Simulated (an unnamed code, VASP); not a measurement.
# LiC in two plane-wave programs, part 2 of 2

Aim: how closely do two programs agree when they are given the same cell, functional and k mesh? The cell is taken from a series of VASP runs on this material, whose earlier steps may have relaxed, scaled or displaced it; both programs get it as it stands.

VASP 6.6.1 and the unnamed code.

So far: The structure; the unnamed code: relaxation of cell and atoms, HSE06.

## Step 3: VASP: relaxation of cell and atoms, HSE06

Level of this step: HSE06; plane waves and PAW (C, Li_sv) (VASP).

The same cell, functional, mesh and smearing now go to VASP, with its own data sets and cutoff.

Lines of VASP's logs that name or quote its potential files are left out.

The run reads the wave functions of an earlier VASP run, which isn't shown here.

Input file INCAR:

```
SYSTEM = LiC
PREC = Accurate
ENCUT = 650
EDIFF = 1E-06
NELM = 100
ISMEAR = 0
SIGMA = 0.03
LREAL = .FALSE.
ALGO = Normal
LHFCALC = .TRUE.
AEXX = 0.25
GGA = PE
HFSCREEN = 0.2
LASPH = .TRUE.
NBANDS = 13
PRECFOCK = Fast
LORBIT = 11
LWAVE = .FALSE.
LCHARG = .FALSE.
KPAR = 4
IBRION = 2
NSW = 50
ISIF = 3
EDIFFG = -0.004
```

Input file POSCAR:

```
LiC
1.0
   -1.8000481136      2.4003333280      2.6655894485
    1.8000481136     -2.4003333280      2.6655894485
    1.8000481136      2.4003333280     -2.6655894485
C Li
2 2
Direct
    0.8700592855      0.0000000000      0.8700592855
    0.1299407145      0.0000000000      0.1299407145
    0.2620629383      0.7620629383      0.5000000000
    0.7379370617      0.2379370617      0.5000000000
```

Input file KPOINTS:

```
Automatic mesh
0
Gamma
5 5 5
0 0 0
```

The projector-augmented-wave data sets are C and Li_sv (PBE family, release 64).

The run is started by

```
$ mpirun -np 4 vasp_std
```

Numbers of over 12 decimals in the logs are rounded to 6 here.

The program printed:

```text
[banner, memory and clock lines left out]
running    4 mpi-ranks, on    1 nodes
 distrk:  each k-point on    1 cores,    4 groups
 distr:  one band on    1 cores,    1 groups

 POSCAR found type information on POSCAR C Li
 POSCAR found :  2 types and       4 ions
 LDA part: xc-table for (Slater+PW92), standard interpolation
 found WAVECAR, reading the header
 POSCAR, INCAR and KPOINTS ok, starting setup
 FFT: planning ... GRIDC
 FFT: planning ... GRID_SOFT
 FFT: planning ... GRID
 reading WAVECAR
 the WAVECAR file was read successfully
 initial charge from wavefunction
 entering main loop
       N       E                     dE             d eps       ncg     rms          rms(c)
DAV:   1    -0.252050917953E+02   -0.25205E+02   -0.43007E-01   742   0.614E+00    0.557E-01
DAV:   2    -0.252127214855E+02   -0.76297E-02   -0.51489E-02  1056   0.197E+00    0.407E-01
DAV:   3    -0.252114040440E+02    0.13174E-02   -0.14489E-03   993   0.334E-01    0.250E-01
DAV:   4    -0.252109564640E+02    0.44758E-03   -0.31784E-04   934   0.139E-01    0.147E-01
DAV:   5    -0.252108448758E+02    0.11159E-03   -0.17397E-04  1180   0.865E-02    0.824E-02
DAV:   6    -0.252108208242E+02    0.24052E-04   -0.32220E-05  1315   0.442E-02    0.462E-02
DAV:   7    -0.252108174074E+02    0.34168E-05   -0.92547E-06  1150   0.254E-02    0.260E-02
DAV:   8    -0.252108183459E+02   -0.93850E-06   -0.33549E-06   849   0.159E-02
   1 F= -.25210818E+02 E0= -.25210818E+02  d E =-.252108E+02
 curvature:   0.00 expect dE= 0.000E+00 dE for cont linesearch  0.000E+00
 trial: gam= 0.00000 g(F)=  0.137E-05 g(S)=  0.157E-05 ort = 0.000E+00 (trialstep = 0.100E+01)
 search vector abs. value=  0.294E-05
 reached required accuracy - stopping structural energy minimisation
```

Hardware: 4 MPI ranks of Intel Xeon 6975P-C (Granite Rapids), shared host.

From OUTCAR (step 3):

```text
ion  position               nearest neighbor table
   1  0.870  0.000  0.870-   2 1.25   4 2.18   3 2.18
   2  0.130  0.000  0.130-   1 1.25   4 2.18   3 2.18
   3  0.262  0.762  0.500-   1 2.18   2 2.18   4 2.54
   4  0.738  0.238  0.500-   1 2.18   2 2.18   3 2.54

  LATTYP: Found a body centered orthorhombic cell.
 ALAT       =     3.6000962272
 B/A-ratio  =     1.3334828719
 C/A-ratio  =     1.4808434443

 Subroutine GETGRP returns: Found  8 space group operations
 (whereof  8 operations were pure point group operations)

The static configuration has the point symmetry D_2h.

 Found     27 irreducible k-points:

   k-points           NKPTS =     27   k-points in BZ     NKDIM =    125   number of bands    NBANDS=     13

   dimension x,y,z NGX =    36 NGY =   36 NGZ =   36
   dimension x,y,z NGXF=    72 NGYF=   72 NGZF=   72

   ENCUT  =  650.0 eV  47.77 Ry    6.91 a.u.   8.34  8.34  8.34*2*pi/ulx,y,z

   NELECT =      14.0000    total number of electrons

 k-points in reciprocal lattice and weights: Automatic mesh
   0.00000000  0.00000000  0.00000000       0.008
   0.20000000  0.00000000 -0.00000000       0.032
   0.40000000  0.00000000 -0.00000000       0.032
   0.00000000  0.20000000 -0.00000000       0.032
   0.20000000  0.20000000 -0.00000000       0.064
   0.40000000  0.20000000  0.00000000       0.064
  -0.40000000  0.20000000  0.00000000       0.064
  -0.20000000  0.20000000  0.00000000       0.032
   0.00000000  0.40000000 -0.00000000       0.032
[...]
0.40000000 -0.40000000  0.40000000       0.016
  -0.40000000 -0.40000000  0.40000000       0.016

  exchange ACFDT corr.  =         0.00000000  see jH, gK, PRB 81, 115126

 average (electrostatic) potential at core
       1 -48.0884       2 -48.0884       3 -56.6596       4 -56.6596

 E-fermi :  -0.7803

 k-point     1 :       0.0000    0.0000    0.0000
  band No.  band energies     occupation
    ...
      3     -14.5328      2.00000
      4      -3.3710      2.00000
      5      -3.1262      2.00000
      6      -1.1608      2.00000
      7      -1.0508      2.00000
      8       3.6942      0.00000
      9       7.2845      0.00000
     10       8.2717      0.00000
     11      10.4466      0.00000
     12      10.9320      0.00000
    ...

 k-point     2 :       0.2000    0.0000   -0.0000
  band No.  band energies     occupation
    ...
      3     -14.4666      2.00000
      4      -4.4574      2.00000
      5      -2.3076      2.00000
      6      -1.3898      2.00000
      7      -1.2004      2.00000
      8       4.5964      0.00000
      9       7.1765      0.00000
     10       8.5884      0.00000
     11       9.8685      0.00000
     12      11.3155      0.00000
    ...

 k-point     3 :       0.4000    0.0000   -0.0000
  band No.  band energies     occupation
    ...
      3     -14.3535      2.00000
      4      -5.3477      2.00000
      5      -1.8532      2.00000
      6      -1.5793      2.00000
      7      -1.4235      2.00000
      8       5.9036      0.00000
      9       6.9034      0.00000
     10       9.0758      0.00000
     11       9.3367      0.00000
     12      11.7010      0.00000
    ...

  Total        0.0105190      0.0021782      0.0038750     -0.0000000      0.0000000      0.0000000
  in kB        0.3658260      0.0757546      0.1347648     -0.0000000      0.0000000      0.0000000
  external PRESSURE =       0.1921151 kB  Pullay stress =       0.0000000 kB

  energy-cutoff  :      650.00
  volume of cell :       46.07
      direct lattice vectors                 reciprocal lattice vectors
    -1.800048114  2.400333328  2.665589449     0.000000000  0.208304403  0.187575773
     1.800048114 -2.400333328  2.665589449     0.277770353  0.000000000  0.187575773
     1.800048114  2.400333328 -2.665589449     0.277770353  0.208304403  0.000000000

 POSITION                                       TOTAL-FORCE (eV/Angst)
 -----------------------------------------------------------------------------------
      0.00000      4.17686      0.00000        -0.000000     -0.003292      0.000000
      0.00000      0.62380      0.00000        -0.000000      0.003292      0.000000
      1.80005     -0.00000      1.39710         0.000000      0.000000     -0.001835
      0.00000      2.40033      1.26849         0.000000     -0.000000      0.001835
 -----------------------------------------------------------------------------------
    total drift:                               -0.000000      0.000000     -0.000000

  FREE ENERGIE OF THE ION-ELECTRON SYSTEM (eV)
  ---------------------------------------------------
  free  energy   TOTEN  =       -25.2108183459 eV

  energy  without entropy=      -25.2108183459  energy(sigma->0) =      -25.21081835

 reached required accuracy - stopping structural energy minimisation

 total charge
# of ion       s       p       d       tot
------------------------------------------
    1        0.939   1.612   0.000   2.551
    2        0.939   1.612   0.000   2.551
    3        2.021   0.065   0.000   2.086
    4        2.021   0.065   0.000   2.086
--------------------------------------------------
tot          5.920   3.354   0.000   9.274

[... 3 further parts left out ...]
```

CONTCAR:

```
LiC
   1.00000000000000
    -1.8000481135999999    2.4003333279999999    2.6655894485000000
     1.8000481135999999   -2.4003333279999999    2.6655894485000000
     1.8000481135999999    2.4003333279999999   -2.6655894485000000
  C               Li
     2     2
Direct
     0.8700592854999982    0.0000000000000000    0.8700592854999982
     0.1299407145000018    0.0000000000000000    0.1299407145000018
     0.2620629382999979    0.7620629382999979    0.5000000000000000
     0.7379370617000021    0.2379370617000021    0.5000000000000000
```

The run keeps the 8 symmetry operations of its start, so it cannot find a distortion of lower symmetry.

## Step 4: Differences

Known differences besides the potentials themselves: exact exchange at q = 0 is treated differently, which shows on coarse meshes; VASP keeps PBE cores, the unnamed code makes them for the functional; both relaxations stop at a tolerance, which leaves soft axes loose, and VASP keeps its plane-wave basis; the cutoff is 420 eV in the unnamed code and 650 eV in VASP; the unnamed code adds a Pulay correction to the stress that steers its cell, VASP none; VASP takes a coarser grid for exact exchange (PRECFOCK = Fast). Total energies have different zeros and are not compared.

Both answers:

```
                                         quantity  unnamed  VASP  difference
                                      volume (Å³)   46.36  46.07     +0.63 %
edge a after relaxation, in the typed setting (Å)   4.021  4.013     +0.19 %
```

The walks stopped with 0.03 GPa left in the unnamed code and 0.02 GPa in VASP; each walk ends within a tolerance, so the volume difference is uncertain by about these residues over the bulk modulus, most in soft cells.

## Step 5: Outcome

| Quantity | Value |
| --- | --- |
| difference in volume (relaxation of cell and atoms, HSE06) | 0.63 % |

The difference in volume is 0.63 % (relaxation of cell and atoms, HSE06), within the 1.2 % picked in this series as the mark of a large difference, as far as the stopping tolerances let one tell. Such differences can come from data sets, numerical settings and the points named under the comparisons, not from the functional's error against experiment.

[Lines on the potential files, build, host, timing and source positions are cut from VASP's logs without a mark.]

[Logs are printed without paths, hosts, clocks, repeated set-up lines and the standing remarks that a program may print on its own settings, such as how far it seeks lower states.]

[Hosts, paths, dates, database ids (printed as entryN), source tags and the programs' standing remarks are cut or masked in the printed files.]
